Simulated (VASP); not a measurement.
## ScPt: single point with PBEsol

ScPt:

```
Sc Pt
1.0
     2.92070    0.00000    0.00000
     0.00000    2.92070    0.00000
     0.00000    0.00000    2.92070
Sc Pt
1 1
Direct
  0.50000 0.50000 0.50000
  0.00000 0.00000 0.00000
```

This cell differs from its parent crystal: volume scaled by 0.7.

```
Program                : VASP 6.6.1
Task                   : single point
Functional             : PBEsol
Potentials or basis    : VASP PAW PBE potentials, release 64 (Sc_sv, Pt)
Cutoff                 : 520 eV
k mesh                 : 11 × 11 × 11
Occupations            : fermi-dirac, width 0.05 eV
Spin                   : no spin polarisation
Dipole correction      : no
Further INCAR settings : ALGO = Normal; EDIFF = 1e-07; NBANDS = 18
```

```
Pressure : 102.1 GPa
```

Levels at points of the mesh, in eV from the Fermi level:
```csv
k point,band 8,band 9,band 10,band 11,band 12,band 13
"(0.00, 0.00, 0.00)",-4.06,-4.06,-4.06,1.86,1.86,5.04
```

It took 11 s on 1 thread of Intel(R) Xeon(R) Platinum 8488C (Sapphire Rapids) (shared host), peak memory 0.16 GiB.

Caveat: the PAW data sets were made with another functional, which shifts forces and pressure a little; spin-orbit coupling is left out, which moves the levels of the heavy elements.
